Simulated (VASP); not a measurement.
# TaTc (Pm-3m) in VASP: a series of runs

TaTc is run at these levels: PBEsol+D4; tasks: single point, relaxation of cell and atoms.

All numbers are computed with VASP 6.6.1; they aren't measurements. Logs are shortened: lines on timing, memory, paths and dates and some standing lists are left out, and cuts for length are marked.

### 1 The cell of the first run

Symmetry: Pm-3m, No. 221, cubic system. Conventional cell: a = 3.129 Å, b = 3.129 Å, c = 3.129 Å, α = 90.00°, β = 90.00°, γ = 90.00°. Within 3.6 Å of Ta (site symmetry m-3m) lie 8 Tc at 2.71 Å and 6 Ta at 3.13 Å. Within 3.6 Å of Tc (site symmetry m-3m) lie 8 Ta at 2.71 Å and 6 Tc at 3.13 Å.

### 2 Single point, PBEsol+D4

The input, INCAR:

```
SYSTEM = TaTc
ALGO = Normal
EDIFF = 1E-7
ENCUT = 520
GGA = PS
ISIF = 2
ISMEAR = -1
IVDW = 13
LASPH = .True.
LCHARG = .True.
LELF = .True.
LREAL = .False.
LVHAR = .True.
LWAVE = .False.
NBANDS = 19
NELM = 80
PREC = Accurate
SIGMA = 0.05
```

The input, KPOINTS:

```
k-points
0
Gamma
  10 10 10
  0 0 0
```

The input, POSCAR:

```
TaTc
1.0
    3.1285709154      0.0000000000      0.0000000000
    0.0000000000      3.1285709154      0.0000000000
    0.0000000000      0.0000000000      3.1285709154
Ta Tc
1 1
Direct
    0.0000000000      0.0000000000      0.0000000000
    0.5000000000      0.5000000000      0.5000000000
```

Potentials or basis: VASP PAW PBE potentials, release 64 (Ta_pv, Tc_pv).

The run is started by

```sh
cat potpaw_PBE.64/Ta_pv/POTCAR potpaw_PBE.64/Tc_pv/POTCAR > POTCAR
mpirun -np 1 vasp_std > vasp.out
```

OUTCAR:

```text
SYSTEM = TaTc
   EDIFF = 1E-7
   ENCUT = 520
   GGA = PS
   ISIF = 2
   ISMEAR = -1
   IVDW = 13
   LASPH = .True.
   LREAL = .False.
   NELM = 80
   PREC = Accurate

 ion  position               nearest neighbor table
   1  0.000  0.000  0.000-   2 2.71   2 2.71   2 2.71   2 2.71   2 2.71   2 2.71   2 2.71   2 2.71

   2  0.500  0.500  0.500-   1 2.71   1 2.71   1 2.71   1 2.71   1 2.71   1 2.71   1 2.71   1 2.71

  LATTYP: Found a simple cubic cell.
 ALAT       =     3.1285709154

  Lattice vectors:

 A1 = (   3.1285709154,   0.0000000000,   0.0000000000)
 A2 = (   0.0000000000,   3.1285709154,   0.0000000000)
 A3 = (   0.0000000000,   0.0000000000,   3.1285709154)

Analysis of symmetry for initial positions (statically):
=====================================================================
 Subroutine PRICEL returns:
 Original cell was already a primitive cell.

 Routine SETGRP: Setting up the symmetry group for a
 simple cubic supercell.

 Subroutine GETGRP returns: Found 48 space group operations
 (whereof 48 operations were pure point group operations)
 out of a pool of 48 trial point group operations.

The static configuration has the point symmetry O_h .

Analysis of symmetry for dynamics (positions and initial velocities):
=====================================================================
 Subroutine PRICEL returns:
 Original cell was already a primitive cell.

 Routine SETGRP: Setting up the symmetry group for a
 simple cubic supercell.

 Subroutine GETGRP returns: Found 48 space group operations
 (whereof 48 operations were pure point group operations)
 out of a pool of 48 trial point group operations.

The dynamic configuration has the point symmetry O_h .

 Subroutine INISYM returns: Found 48 space group operations
 (whereof 48 operations are pure point group operations),
 and found     1 'primitive' translations

----------------------------------------------------------------------------------------

                                     Primitive cell

  volume of cell :      30.6223

  direct lattice vectors                    reciprocal lattice vectors
     3.128570915  0.000000000  0.000000000     0.319634756  0.000000000  0.000000000
     0.000000000  3.128570915  0.000000000     0.000000000  0.319634756  0.000000000
     0.000000000  0.000000000  3.128570915     0.000000000  0.000000000  0.319634756

  length of vectors
     3.128570915  3.128570915  3.128570915     0.319634756  0.319634756  0.319634756

  position of ions in fractional coordinates (direct lattice)
     0.000000000  0.000000000  0.000000000
     0.500000000  0.500000000  0.500000000

  ion indices of the primitive-cell ions
   primitive index   ion index
                 1           1
                 2           2

----------------------------------------------------------------------------------------

 KPOINTS: k-points

Automatic generation of k-mesh.
 Grid dimensions read from file:
 generate k-points for:   10   10   10

 Generating k-lattice:

  Cartesian coordinates                     Fractional coordinates (reciprocal lattice)
     0.031963476  0.000000000  0.000000000     0.100000000  0.000000000  0.000000000
     0.000000000  0.031963476  0.000000000     0.000000000  0.100000000  0.000000000
     0.000000000  0.000000000  0.031963476     0.000000000  0.000000000  0.100000000

  Length of vectors
     0.031963476  0.031963476  0.031963476

  Shift w.r.t. Gamma in fractional coordinates (k-lattice)
     0.000000000  0.000000000  0.000000000

 Subroutine IBZKPT returns following result:
 ===========================================

 Found     56 irreducible k-points:

 Following reciprocal coordinates:
            Coordinates               Weight
  0.000000  0.000000  0.000000      1.000000
  0.100000  0.000000  0.000000      6.000000
  0.200000  0.000000  0.000000      6.000000
  0.300000  0.000000  0.000000      6.000000
  0.400000  0.000000  0.000000      6.000000
  0.500000  0.000000  0.000000      3.000000
[... 16 lines left out ...]
  0.200000  0.100000  0.100000     24.000000
  0.300000  0.100000  0.100000     24.000000
 [... further k-points ...]
   k-points           NKPTS =     56   k-points in BZ     NKDIM =     56   number of bands    NBANDS=     19
   number of dos      NEDOS =    301   number of ions     NIONS =      2
   total plane-waves  NPLWV =  13824
   dimension x,y,z NGX =    24 NGY =   24 NGZ =   24
   dimension x,y,z NGXF=    48 NGYF=   48 NGZF=   48
   ions per type =               1   1
   NGX,Y,Z   is equivalent  to a cutoff of  12.75, 12.75, 12.75 a.u.
   NGXF,Y,Z  is equivalent  to a cutoff of  25.51, 25.51, 25.51 a.u.
 SYSTEM =  TaTc
   PREC   = accura    normal or accurate (medium, high low for compatibility)
   ISTART =      0    job   : 0-new  1-cont  2-samecut
   ICHARG =      2    charge: 1-file 2-atom 10-const
   ISPIN  =      1    spin polarized calculation?
   LNONCOLLINEAR =      F non collinear calculations
   LSORBIT =      F    spin-orbit coupling
   LASPH  =      T    aspherical Exc in radial PAW
   ENCUT  =  520.0 eV  38.22 Ry    6.18 a.u.   5.82  5.82  5.82*2*pi/ulx,y,z
   NELM   =     80;   NELMIN=  2; NELMDL= -5     # of ELM steps
   EDIFF  = 0.1E-06   stopping-criterion for ELM
   LREAL  =      F    real-space projection
   EDIFFG = 0.1E-05   stopping-criterion for IOM
   NSW    =      0    number of steps for IOM
   IBRION =     -1    ionic relax: 0-MD 1-quasi-New 2-CG
   NFREE  =      0    steps in history (QN), initial steepest desc. (CG)
   ISIF   =      2    stress and relaxation
   ISYM   =      2    0-nonsym 1-usesym 2-fastsym
   POTIM  = 0.5000    time-step for ionic-motion
   TEBEG  =    0.0;   TEEND  =   0.0 temperature during run
   PSTRESS=    0.0 pullay stress
   NELECT =      24.0000    total number of electrons
   NUPDOWN=      -1.0000    fix difference up-down
   EMIN   =  10.00;   EMAX   =-10.00  energy-range for DOS
   EFERMI =   0.00;   METHOD = LEGACY
   ISMEAR =    -1;   SIGMA  =   0.05  broadening in eV -4-tet -1-fermi 0-gaus
   EFERMI_NEDOS =   21; number of points for ismear=-14 and -15
   IALGO  =     38    algorithm
   IMIX   =      4    mixing-type and parameters
     AMIX     =   0.40;   BMIX     =  1.00
     AMIX_MAG =   1.60;   BMIX_MAG =  1.00
  volume/ion in A,a.u.               =      15.31       103.32
  Fermi-wavevector in a.u.,A,eV,Ry     =   1.509382  2.852319 30.997266  2.278235
  Thomas-Fermi vector in A             =   2.619712
   LORBIT       =      0    0 simple, 1 ext, 2 COOP (PROOUT), +10 PAW based schemes
   GGA     = PS    functional components
   LHFCALC =     F    Hartree Fock is set to
   AEXX    =    0.0000 exact exchange contribution
   IVDW    =    13    specifies the selected vdW correction
   LEPSILON=     F    determine dielectric tensor
   LRPA    =     F    only Hartree local field effects (RPA)
 non-spin polarized calculation
  energy-cutoff  :      520.00
  volume of cell :       30.62
 maximum number of plane-waves:       840
 NGX is ok and might be reduce to    24
   NGX = 11   NGY = 11   NGZ = 11

 number of electron      23.9999997 magnetization

 Free energy of the ion-electron system (eV)
  ---------------------------------------------------
  ext. energy  EPLUGINS =         0.00000000
  ---------------------------------------------------
  free energy    TOTEN  =       -24.76506499 eV

  energy without entropy =      -24.76048233  energy(sigma->0) =      -24.76277366

 E-fermi :   9.6655     XC(G=0): -13.5757

 val. band max:        9.6607824044   @ k =   0.5000   0.4000   0.0000
 cond. band min:       9.7391359332   @ k =   0.5000   0.0000   0.0000
 fundamental gap:      0.0783535288
 Fermi energy:         9.6655193731

 k-point     1 :       0.0000    0.0000    0.0000
  band No.  band energies     occupation
      1     -29.0154      2.00000
      2     -29.0154      2.00000
      3     -29.0154      2.00000
      4     -24.5101      2.00000
      5     -24.5101      2.00000
      6     -24.5101      2.00000
[... 11 lines left out ...]
     18      18.8221      0.00000
     19      18.8221      0.00000

 k-point     2 :       0.1000    0.0000    0.0000
  band No.  band energies     occupation
      1     -29.0302      2.00000
      2     -29.0100      2.00000
      3     -29.0100      2.00000
      4     -24.5530      2.00000
      5     -24.5139      2.00000
      6     -24.5139      2.00000
[... 11 lines left out ...]
     18      18.1424      0.00000
     19      19.9159      0.00000

 k-point     3 :       0.2000    0.0000    0.0000
  band No.  band energies     occupation
      1     -29.0684      2.00000
      2     -28.9955      2.00000
      3     -28.9955      2.00000
      4     -24.6640      2.00000
      5     -24.5237      2.00000
      6     -24.5237      2.00000
[... 11 lines left out ...]
     18      16.6998      0.00000
     19      22.0644      0.00000

 k-point     4 :       0.3000    0.0000    0.0000
  band No.  band energies     occupation
      1     -29.1150      2.00000
      2     -28.9776      2.00000
      3     -28.9776      2.00000
      4     -24.7988      2.00000
      5     -24.5361      2.00000
      6     -24.5361      2.00000
[... 11 lines left out ...]
     18      15.3959      0.00000
     19      23.4125      0.00000

 k-point     5 :       0.4000    0.0000    0.0000
  band No.  band energies     occupation
      1     -29.1523      2.00000
      2     -28.9629      2.00000
      3     -28.9629      2.00000
      4     -24.9060      2.00000
      5     -24.5462      2.00000
      6     -24.5462      2.00000
[... 11 lines left out ...]
     18      14.9056      0.00000
     19      23.4111      0.00000

 k-point     6 :       0.5000    0.0000    0.0000
  band No.  band energies     occupation
      1     -29.1664      2.00000
      2     -28.9573      2.00000
      3     -28.9573      2.00000
      4     -24.9465      2.00000
      5     -24.5501      2.00000
      6     -24.5501      2.00000
[... 11 lines left out ...]
     18      14.9168      0.00000
     19      23.4096      0.00000

 k-point     7 :       0.1000    0.1000    0.0000
  band No.  band energies     occupation
      1     -29.0364      2.00000
      2     -29.0153      2.00000
      3     -29.0048      2.00000
      4     -24.5731      2.00000
      5     -24.5363      2.00000
      6     -24.5169      2.00000
[... 11 lines left out ...]
     18      18.7183      0.00000
     19      19.6030      0.00000

 k-point     8 :       0.2000    0.1000    0.0000
  band No.  band energies     occupation
      1     -29.0722      2.00000
      2     -29.0094      2.00000
      3     -28.9912      2.00000
      4     -24.6683      2.00000
      5     -24.5511      2.00000
      6     -24.5249      2.00000
[... 256 lines left out ...]
 k-point    20 :       0.5000    0.4000    0.0000
  band No.  band energies     occupation
      1     -29.2311      2.00000
      2     -29.2125      2.00000
      3     -28.9384      2.00000
      4     -24.7801      2.00000
      5     -24.7441      2.00000
      6     -24.5147      2.00000
[... 11 lines left out ...]
     18      15.3908      0.00000
     19      20.6312      0.00000

 k-point    21 :       0.5000    0.5000    0.0000
  band No.  band energies     occupation
      1     -29.2383      2.00000
      2     -29.2383      2.00000
      3     -28.9365      2.00000
      4     -24.7635      2.00000
      5     -24.7635      2.00000
      6     -24.5109      2.00000
[... 11 lines left out ...]
     18      15.6263      0.00000
     19      20.3545      0.00000

 k-point    22 :       0.1000    0.1000    0.1000
  band No.  band energies     occupation
      1     -29.0305      2.00000
      2     -29.0305      2.00000
      3     -29.0039      2.00000
      4     -24.5869      2.00000
      5     -24.5405      2.00000
      6     -24.5405      2.00000
[... 11 lines left out ...]
     18      19.7984      0.00000
     19      19.7984      0.00000

 k-point    23 :       0.2000    0.1000    0.1000
  band No.  band energies     occupation
      1     -29.0717      2.00000
      2     -29.0151      2.00000
      3     -29.0001      2.00000
      4     -24.6691      2.00000
      5     -24.5549      2.00000
      6     -24.5518      2.00000
[... 11 lines left out ...]
     18      18.3212      0.00000
     19      21.1907      0.00000

 k-point    24 :       0.3000    0.1000    0.1000
  band No.  band energies     occupation
      1     -29.1223      2.00000
      2     -28.9958      2.00000
      3     -28.9955      2.00000
      4     -24.7846      2.00000
      5     -24.5659      2.00000
      6     -24.5564      2.00000
[... 11 lines left out ...]
     18      16.7224      0.00000
     19      22.7292      0.00000

 [... further k-points ...]

------------------------ aborting loop because EDIFF is reached ----------------------------------------

  DFT-D4 for vdW energy calculation

  Edisp (eV):   -0.53949

  FORCE on cell =-STRESS in cart. coord.  units (eV):
  Direction    XX          YY          ZZ          XY          YZ          ZX
  --------------------------------------------------------------------------------------
  -------------------------------------------------------------------------------------
  Total       0.76697     0.76697     0.76697     0.00000     0.00000     0.00000
  in kB      40.12808    40.12808    40.12808     0.00000     0.00000     0.00000
  external pressure =       40.13 kB  Pullay stress =        0.00 kB

 VOLUME and BASIS-vectors are now :
 -----------------------------------------------------------------------------
  energy-cutoff  :      520.00
  volume of cell :       30.62
      direct lattice vectors                 reciprocal lattice vectors
     3.128570915  0.000000000  0.000000000     0.319634756  0.000000000  0.000000000
     0.000000000  3.128570915  0.000000000     0.000000000  0.319634756  0.000000000
     0.000000000  0.000000000  3.128570915     0.000000000  0.000000000  0.319634756

 POSITION                                       TOTAL-FORCE (eV/Angst)
 -----------------------------------------------------------------------------------
      0.00000      0.00000      0.00000         0.000000      0.000000      0.000000
      1.56429      1.56429      1.56429         0.000000      0.000000      0.000000
 -----------------------------------------------------------------------------------
    total drift:                                0.000000      0.000000     -0.000000

  FREE ENERGIE OF THE ION-ELECTRON SYSTEM (eV)
  ---------------------------------------------------
  free  energy   TOTEN  =       -25.3045596918 eV

  energy  without entropy=      -25.2999770349  energy(sigma->0) =      -25.30226836
```

Wall time 16 s (1 thread of Intel Xeon 8481C, shared host); peak memory 0.16 GiB.

What came out:

- Free energy: -25.3046 eV
- Pressure: 4.0 GPa
- Band gap on the k mesh: zero (bands 12 and 13 overlap by 2.01 eV)
- Dispersion energy per atom: -0.270 eV

Levels at points of the mesh, in eV from the Fermi level:
```csv
k point,band 8,band 9,band 10,band 11,band 12,band 13,band 14,band 15,band 16,band 17
"(0.00, 0.00, 0.00)",-5.61,-5.61,-1.32,-1.32,-1.32,2.18,2.18,5.37,5.37,5.37
"(0.50, 0.00, 0.00)",-4.01,-3.14,-2.07,-1.19,-1.19,0.07,0.57,0.57,2.54,2.93
"(0.50, 0.50, 0.00)",-5.54,-3.41,-3.41,1.34,1.46,1.46,1.55,2.75,4.93,5.96
"(0.50, 0.50, 0.50)",-2.89,-2.89,-2.34,-2.34,-2.34,1.45,1.45,5.14,5.14,8.51
```

Caveat: the cell stands under pressure; the PAW data sets were made with another functional, which shifts forces and pressure a little; spin-orbit coupling is left out, which moves the levels of the heavy elements.

[end of part 1 of 2]

The gap in the log of VASP goes by the Fermi energy; the results here count the filled bands.